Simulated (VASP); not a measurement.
# ScB2 (Fd-3m) in VASP: notebook

Runs on ScB2. Level: r2SCAN. Tasks: relaxation of cell and atoms.

Program: VASP 6.6.1. These are calculated values, not measurements. Logs are shortened: lines on timing, memory, paths and dates and some standing lists are left out, and cuts for length are marked.

## (1) The cell of the first run

It takes space group Fd-3m (No. 227, cubic). Conventional cell: a = 6.126 Å, b = 6.126 Å, c = 6.126 Å, α = 90.00°, β = 90.00°, γ = 90.00°. Sc (site symmetry -43m) has 12 B at 2.54 Å and 4 Sc at 2.65 Å within 3.4 Å. Within 2.9 Å of B (site symmetry -3m) lie 6 B at 2.17 Å and 6 Sc at 2.54 Å.

## (2) Relaxation of cell and atoms, r2SCAN

Contents of POSCAR:

```
ScB2
1.0
    0.0000000000      3.0629860000      3.0629860000
    3.0629860000      0.0000000000      3.0629860000
    3.0629860000      3.0629860000      0.0000000000
Sc B
2 4
Direct
    0.2500000000      0.2500000000      0.2500000000
    0.0000000000      0.0000000000      0.0000000000
    0.6250000000      0.6250000000      0.6250000000
    0.1250000000      0.6250000000      0.6250000000
    0.6250000000      0.1250000000      0.6250000000
    0.6250000000      0.6250000000      0.1250000000
```

Contents of INCAR.step1:

```
SYSTEM = ScB2
ALGO = Normal
EDIFF = 1E-4
ENCUT = 600
GGA = PE
ISMEAR = -1
LASPH = .True.
LCHARG = .False.
LREAL = .False.
LWAVE = .True.
NELM = 60
PREC = Accurate
SIGMA = 0.1
```

Contents of INCAR.step2:

```
SYSTEM = ScB2
ALGO = Normal
EDIFF = 1E-6
EDIFFG = -0.01
ENCUT = 600
IBRION = 2
ISIF = 3
ISMEAR = -1
ISTART = 1
LASPH = .True.
LCHARG = .False.
LMIXTAU = .True.
LREAL = .False.
LWAVE = .False.
METAGGA = R2SCAN
NELM = 60
NSW = 80
PREC = Accurate
SIGMA = 0.1
```

Contents of KPOINTS:

```
k-points
0
Gamma
  6 6 6
  0 0 0
```

Potentials or basis: VASP PAW PBE potentials, release 64 (Sc_sv, B).

On the command line:

```
$ cat potpaw_PBE.64/Sc_sv/POTCAR potpaw_PBE.64/B/POTCAR > POTCAR
$ cp INCAR.step1 INCAR
$ mpirun -np 1 vasp_std > vasp.out
$ cp INCAR.step2 INCAR
$ mpirun -np 1 vasp_std > vasp.out
```

OUTCAR:

```text
SYSTEM = ScB2
   EDIFF = 1E-6
   EDIFFG = -0.01
   ENCUT = 600
   IBRION = 2
   ISIF = 3
   ISMEAR = -1
   ISTART = 1
   LASPH = .True.
   LREAL = .False.
   METAGGA = R2SCAN
   NELM = 60
   NSW = 80
   PREC = Accurate

 ion  position               nearest neighbor table
   1  0.250  0.250  0.250-   6 2.54   5 2.54   4 2.54   3 2.54   4 2.54   5 2.54   3 2.54   4 2.54
                             6 2.54   3 2.54   5 2.54   6 2.54   2 2.65   2 2.65   2 2.65   2 2.65
   2  0.000  0.000  0.000-   6 2.54   5 2.54   6 2.54   3 2.54   4 2.54   6 2.54   3 2.54   4 2.54
                             5 2.54   4 2.54   5 2.54   3 2.54   1 2.65   1 2.65   1 2.65   1 2.65
   3  0.625  0.625  0.625-   4 2.17   5 2.17   6 2.17   6 2.17   5 2.17   4 2.17   2 2.54   1 2.54
                             2 2.54   1 2.54   2 2.54   1 2.54
   4  0.125  0.625  0.625-   3 2.17   6 2.17   5 2.17   3 2.17   5 2.17   6 2.17   1 2.54   2 2.54
                             1 2.54   2 2.54   1 2.54   2 2.54
   5  0.625  0.125  0.625-   3 2.17   6 2.17   3 2.17   4 2.17   6 2.17   4 2.17   1 2.54   1 2.54
                             2 2.54   1 2.54   2 2.54   2 2.54
   6  0.625  0.625  0.125-   3 2.17   3 2.17   4 2.17   5 2.17   5 2.17   4 2.17   1 2.54   2 2.54
                             2 2.54   1 2.54   2 2.54   1 2.54

  LATTYP: Found a face centered cubic cell.
 ALAT       =     6.1259720000

  Lattice vectors:

 A1 = (   0.0000000000,   3.0629860000,   3.0629860000)
 A2 = (   3.0629860000,   0.0000000000,   3.0629860000)
 A3 = (   3.0629860000,   3.0629860000,   0.0000000000)

Analysis of symmetry for initial positions (statically):
=====================================================================
 Subroutine PRICEL returns:
 Original cell was already a primitive cell.

 Routine SETGRP: Setting up the symmetry group for a
 face centered cubic supercell.

 Subroutine GETGRP returns: Found 48 space group operations
 (whereof 24 operations were pure point group operations)
 out of a pool of 48 trial point group operations.

The static configuration has the point symmetry T_d .
 The point group associated with its full space group is O_h .

Analysis of symmetry for dynamics (positions and initial velocities):
=====================================================================
 Subroutine PRICEL returns:
 Original cell was already a primitive cell.

 Routine SETGRP: Setting up the symmetry group for a
 face centered cubic supercell.

 Subroutine GETGRP returns: Found 48 space group operations
 (whereof 24 operations were pure point group operations)
 out of a pool of 48 trial point group operations.

The dynamic configuration has the point symmetry T_d .
 The point group associated with its full space group is O_h .

 Subroutine INISYM returns: Found 48 space group operations
 (whereof 24 operations are pure point group operations),
 and found     1 'primitive' translations

----------------------------------------------------------------------------------------

                                     Primitive cell

  volume of cell :      57.4732

  direct lattice vectors                    reciprocal lattice vectors
     0.000000000  3.062986000  3.062986000    -0.163239401  0.163239401  0.163239401
     3.062986000  0.000000000  3.062986000     0.163239401 -0.163239401  0.163239401
     3.062986000  3.062986000  0.000000000     0.163239401  0.163239401 -0.163239401

  length of vectors
     4.331716343  4.331716343  4.331716343     0.282738936  0.282738936  0.282738936

  position of ions in fractional coordinates (direct lattice)
     0.250000000  0.250000000  0.250000000
     0.000000000  0.000000000  0.000000000
     0.625000000  0.625000000  0.625000000
     0.125000000  0.625000000  0.625000000
     0.625000000  0.125000000  0.625000000
     0.625000000  0.625000000  0.125000000

  ion indices of the primitive-cell ions
   primitive index   ion index
                 1           1
                 2           2
                 3           3
                 4           4
                 5           5
                 6           6

----------------------------------------------------------------------------------------

 KPOINTS: k-points

Automatic generation of k-mesh.
 Grid dimensions read from file:
 generate k-points for:    6    6    6

 Generating k-lattice:

  Cartesian coordinates                     Fractional coordinates (reciprocal lattice)
    -0.027206567  0.027206567  0.027206567     0.166666667  0.000000000  0.000000000
[... 39 lines left out ...]
   NGXF,Y,Z  is equivalent  to a cutoff of  27.63, 27.63, 27.63 a.u.
 SYSTEM =  ScB2
   PREC   = accura    normal or accurate (medium, high low for compatibility)
   ISTART =      1    job   : 0-new  1-cont  2-samecut
   ICHARG =      0    charge: 1-file 2-atom 10-const
   ISPIN  =      1    spin polarized calculation?
   LNONCOLLINEAR =      F non collinear calculations
   LSORBIT =      F    spin-orbit coupling
   LASPH  =      T    aspherical Exc in radial PAW
   ENCUT  =  600.0 eV  44.10 Ry    6.64 a.u.   8.65  8.65  8.65*2*pi/ulx,y,z
   NELM   =     60;   NELMIN=  2; NELMDL=  0     # of ELM steps
   EDIFF  = 0.1E-05   stopping-criterion for ELM
   LREAL  =      F    real-space projection
   EDIFFG = -.1E-01   stopping-criterion for IOM
   NSW    =     80    number of steps for IOM
   IBRION =      2    ionic relax: 0-MD 1-quasi-New 2-CG
   NFREE  =      1    steps in history (QN), initial steepest desc. (CG)
   ISIF   =      3    stress and relaxation
   ISYM   =      2    0-nonsym 1-usesym 2-fastsym
   POTIM  = 0.5000    time-step for ionic-motion
   TEBEG  =    0.0;   TEEND  =   0.0 temperature during run
   PSTRESS=    0.0 pullay stress
   NELECT =      34.0000    total number of electrons
   NUPDOWN=      -1.0000    fix difference up-down
   EMIN   =  10.00;   EMAX   =-10.00  energy-range for DOS
   EFERMI =   0.00;   METHOD = LEGACY
   ISMEAR =    -1;   SIGMA  =   0.10  broadening in eV -4-tet -1-fermi 0-gaus
   EFERMI_NEDOS =   21; number of points for ismear=-14 and -15
   IALGO  =     38    algorithm
   IMIX   =      4    mixing-type and parameters
     AMIX     =   0.40;   BMIX     =  1.00
     AMIX_MAG =   1.60;   BMIX_MAG =  1.00
  volume/ion in A,a.u.               =       9.58        64.64
  Fermi-wavevector in a.u.,A,eV,Ry     =   1.374293  2.597038 25.697083  1.888682
  Thomas-Fermi vector in A             =   2.499733
   LORBIT       =      0    0 simple, 1 ext, 2 COOP (PROOUT), +10 PAW based schemes
   METAGGA = R2SCAN    functional components
   LHFCALC =     F    Hartree Fock is set to
   AEXX    =    0.0000 exact exchange contribution
   IVDW    =     0    specifies the selected vdW correction
   LEPSILON=     F    determine dielectric tensor
   LRPA    =     F    only Hartree local field effects (RPA)
 conjugate gradient relaxation of ions
 non-spin polarized calculation
  energy-cutoff  :      600.00
  volume of cell :       57.47
 maximum number of plane-waves:      1936
 NGX is ok and might be reduce to    36
   NGX = 17   NGY = 17   NGZ = 17

--------------------------------------- Ionic step        1  -------------------------------------------

 number of electron      34.0000003 magnetization

 Free energy of the ion-electron system (eV)
  ---------------------------------------------------
  ext. energy  EPLUGINS =         0.00000000
  ---------------------------------------------------
  free energy    TOTEN  =       -51.71386313 eV

  energy without entropy =      -51.65423562  energy(sigma->0) =      -51.68404938

------------------------ aborting loop because EDIFF is reached ----------------------------------------

  FORCE on cell =-STRESS in cart. coord.  units (eV):
  Direction    XX          YY          ZZ          XY          YZ          ZX
  --------------------------------------------------------------------------------------
  -------------------------------------------------------------------------------------
  Total       -0.0612548     -0.0612548     -0.0612548      0.0000000      0.0000000      0.0000000
  in kB       -1.7075993     -1.7075993     -1.7075993      0.0000000      0.0000000      0.0000000
  external PRESSURE =      -1.7075993 kB  Pullay stress =       0.0000000 kB

 VOLUME and BASIS-vectors are now :
 -----------------------------------------------------------------------------
  energy-cutoff  :      600.00
  volume of cell :       57.47
      direct lattice vectors                 reciprocal lattice vectors
     0.000000000  3.062986000  3.062986000    -0.163239401  0.163239401  0.163239401
     3.062986000  0.000000000  3.062986000     0.163239401 -0.163239401  0.163239401
     3.062986000  3.062986000  0.000000000     0.163239401  0.163239401 -0.163239401

 POSITION                                       TOTAL-FORCE (eV/Angst)
 -----------------------------------------------------------------------------------
      1.53149      1.53149      1.53149         0.000000      0.000000      0.000000
      0.00000      0.00000      0.00000        -0.000000     -0.000000     -0.000000
      3.82873      3.82873      3.82873        -0.000000      0.000000      0.000000
      3.82873      2.29724      2.29724        -0.000000      0.000000      0.000000
      2.29724      3.82873      2.29724        -0.000000      0.000000     -0.000000
      2.29724      2.29724      3.82873        -0.000000      0.000000     -0.000000
 -----------------------------------------------------------------------------------
    total drift:                                0.000000     -0.000000     -0.000000

  FREE ENERGIE OF THE ION-ELECTRON SYSTEM (eV)
  ---------------------------------------------------
  free  energy   TOTEN  =       -51.7138631268 eV

  energy  without entropy=      -51.6542356247  energy(sigma->0) =      -51.68404938

--------------------------------------- Ionic step        2  -------------------------------------------

 number of electron      34.0000003 magnetization

 Free energy of the ion-electron system (eV)
  ---------------------------------------------------
  ext. energy  EPLUGINS =         0.00000000
  ---------------------------------------------------
  free energy    TOTEN  =       -51.71388156 eV

  energy without entropy =      -51.65429862  energy(sigma->0) =      -51.68409009

 E-fermi :   7.2062     XC(G=0): -13.1701

 val. band max:        7.1723157824   @ k =   0.5000   0.3333   0.0000
 cond. band min:       7.3694702762   @ k =   0.3333   0.1667   0.0000
 fundamental gap:      0.1971544938
 Fermi energy:         7.2062115752

 k-point     1 :       0.0000    0.0000    0.0000
  band No.  band energies     occupation
      1     -43.3335      2.00000
      2     -42.9027      2.00000
      3     -21.2737      2.00000
      4     -21.2737      2.00000
      5     -21.2737      2.00000
      6     -20.6556      2.00000
[... 373 lines left out ...]
     20       9.0049      0.00000
     21      10.6661      0.00000

------------------------ aborting loop because EDIFF is reached ----------------------------------------

  FORCE on cell =-STRESS in cart. coord.  units (eV):
  Direction    XX          YY          ZZ          XY          YZ          ZX
  --------------------------------------------------------------------------------------
  -------------------------------------------------------------------------------------
  Total        0.0403646      0.0403646      0.0403646      0.0000000     -0.0000000      0.0000000
  in kB        1.1269065      1.1269065      1.1269065      0.0000000     -0.0000000      0.0000000
  external PRESSURE =       1.1269065 kB  Pullay stress =       0.0000000 kB

 VOLUME and BASIS-vectors are now :
 -----------------------------------------------------------------------------
  energy-cutoff  :      600.00
  volume of cell :       57.39
      direct lattice vectors                 reciprocal lattice vectors
     0.000000000  3.061477430  3.061477430    -0.163319839  0.163319839  0.163319839
     3.061477430 -0.000000000  3.061477430     0.163319839 -0.163319839  0.163319839
     3.061477430  3.061477430 -0.000000000     0.163319839  0.163319839 -0.163319839

 POSITION                                       TOTAL-FORCE (eV/Angst)
 -----------------------------------------------------------------------------------
      1.53074      1.53074      1.53074         0.000000      0.000000      0.000000
      3.06148      6.12295      3.06148        -0.000000     -0.000000     -0.000000
      3.82685      3.82685      3.82685         0.000000      0.000000      0.000000
      3.82685      2.29611      2.29611         0.000000      0.000000      0.000000
      2.29611      3.82685      2.29611         0.000000      0.000000      0.000000
      2.29611      2.29611      3.82685         0.000000      0.000000      0.000000
 -----------------------------------------------------------------------------------
    total drift:                                0.000000      0.000000      0.000000

  FREE ENERGIE OF THE ION-ELECTRON SYSTEM (eV)
  ---------------------------------------------------
  free  energy   TOTEN  =       -51.7138815618 eV

  energy  without entropy=      -51.6542986222  energy(sigma->0) =      -51.68409009

 reached required accuracy - stopping structural energy minimisation
```

Run time: 2.4 min. Hardware: 1 thread of Intel Xeon Platinum 8259CL at 2.50GHz (Skylake/Cascade Lake), shared host; peak memory 0.23 GiB.

What came out:

- Free energy: -51.7139 eV
- Relaxed volume: 9.56 Å³/atom
- Relaxed cell: a = 4.330 Å, b = 4.330 Å, c = 4.330 Å, α = 60.00°, β = 60.00°, γ = 60.00°
- Space group after relaxing (to 0.1 Å): Fd-3m (No. 227)
- Energy gained by relaxing: 0.0 meV/atom
- Ionic steps: 2
- Pressure after relaxing: 0.1 GPa
- Band gap on the k mesh: zero (bands 17 and 18 overlap by 4.67 eV)

Final structure:
```
Sc B
1.0
     0.00000    3.06148    3.06148
     3.06148    0.00000    3.06148
     3.06148    3.06148    0.00000
Sc B
2 4
Direct
  0.25000 0.25000 0.25000
  0.00000 0.00000 0.00000
  0.62500 0.62500 0.62500
  0.12500 0.62500 0.62500
  0.62500 0.12500 0.62500
  0.62500 0.62500 0.12500
```

Caveat: the PAW data sets were made with another functional, which shifts forces and pressure a little.

## (3) Relaxation of cell and atoms, r2SCAN

POSCAR is that of step 2.

Contents of INCAR.step1:

```
PREC = Accurate
ENCUT = 600
ISMEAR = -1
SIGMA = 0.1
LREAL = F
LASPH = T
NELM = 80
GGA = PE
ALGO = Normal
EDIFF = 1E-4
LWAVE = T
LCHARG = F
```

Contents of INCAR.step2:

```
PREC = Accurate
ENCUT = 600
EDIFF = 1E-6
ISMEAR = -1
SIGMA = 0.1
LREAL = F
LASPH = T
NELM = 80
ALGO = Normal
ISIF = 3
LWAVE = F
LCHARG = F
METAGGA = R2SCAN
LMIXTAU = T
IBRION = 2
NSW = 80
EDIFFG = -0.01
ISTART = 1
```

Contents of KPOINTS:

```
Automatic mesh
0
Gamma
  6 6 6
```

Potentials or basis: VASP PAW PBE potentials, release 64 (Sc_sv, B).

On the command line:

```
$ cat potpaw_PBE.64/Sc_sv/POTCAR potpaw_PBE.64/B/POTCAR > POTCAR
$ cp INCAR.step1 INCAR
$ mpirun -np 1 vasp_std > vasp.out
$ cp INCAR.step2 INCAR
$ mpirun -np 1 vasp_std > vasp.out
```

Wall time 2.4 min (1 thread of Intel Xeon Platinum 8259CL at 2.50GHz (Skylake/Cascade Lake), shared host); peak memory 0.22 GiB.

Results (log left out):

```yaml
Free_energy: -51.7139 eV
Relaxed_volume: 9.56 Å³/atom
Relaxed_cell: a = 4.330 Å, b = 4.330 Å, c = 4.330 Å, α = 60.00°, β = 60.00°, γ = 60.00°
Space_group_after_relaxing_to_0.1_Å: Fd-3m (No. 227)
Energy_gained_by_relaxing: 0.0 meV/atom
Ionic_steps: 2
Pressure_after_relaxing: 0.1 GPa
Band_gap_on_the_k_mesh: zero (bands 17 and 18 overlap by 4.67 eV)
```

Final structure:
```cif
data_structure
_symmetry_space_group_name_H-M 'P 1'
_symmetry_Int_Tables_number 1
_cell_length_a 4.3296
_cell_length_b 4.3296
_cell_length_c 4.3296
_cell_angle_alpha 60.000
_cell_angle_beta 60.000
_cell_angle_gamma 60.000
_cell_volume 57.39
loop_
_atom_site_label
_atom_site_type_symbol
_atom_site_fract_x
_atom_site_fract_y
_atom_site_fract_z
_atom_site_occupancy
Sc1 Sc 0.25000 0.25000 0.25000 1
Sc2 Sc 0.00000 0.00000 0.00000 1
B1 B 0.62500 0.62500 0.62500 1
B2 B 0.12500 0.62500 0.62500 1
B3 B 0.62500 0.12500 0.62500 1
B4 B 0.62500 0.62500 0.12500 1
```

Levels at points of the mesh, in eV from the Fermi level:
| k point | band 14 | band 15 | band 16 | band 17 | band 18 | band 19 | band 20 | band 21 |
| --- | --- | --- | --- | --- | --- | --- | --- | --- |
| (0.00, 0.00, 0.00) | -3.82 | -3.82 | -3.35 | -3.35 | -3.35 | 4.23 | 4.23 | 4.23 |
| (0.50, 0.00, 0.00) | -3.18 | -3.18 | -0.25 | -0.25 | 0.96 | 3.24 | 3.24 | 4.06 |
| (0.50, 0.50, 0.00) | -4.73 | -0.31 | -0.31 | 1.32 | 1.32 | 1.51 | 1.51 | 1.51 |

Caveat: the PAW data sets were made with another functional, which shifts forces and pressure a little.
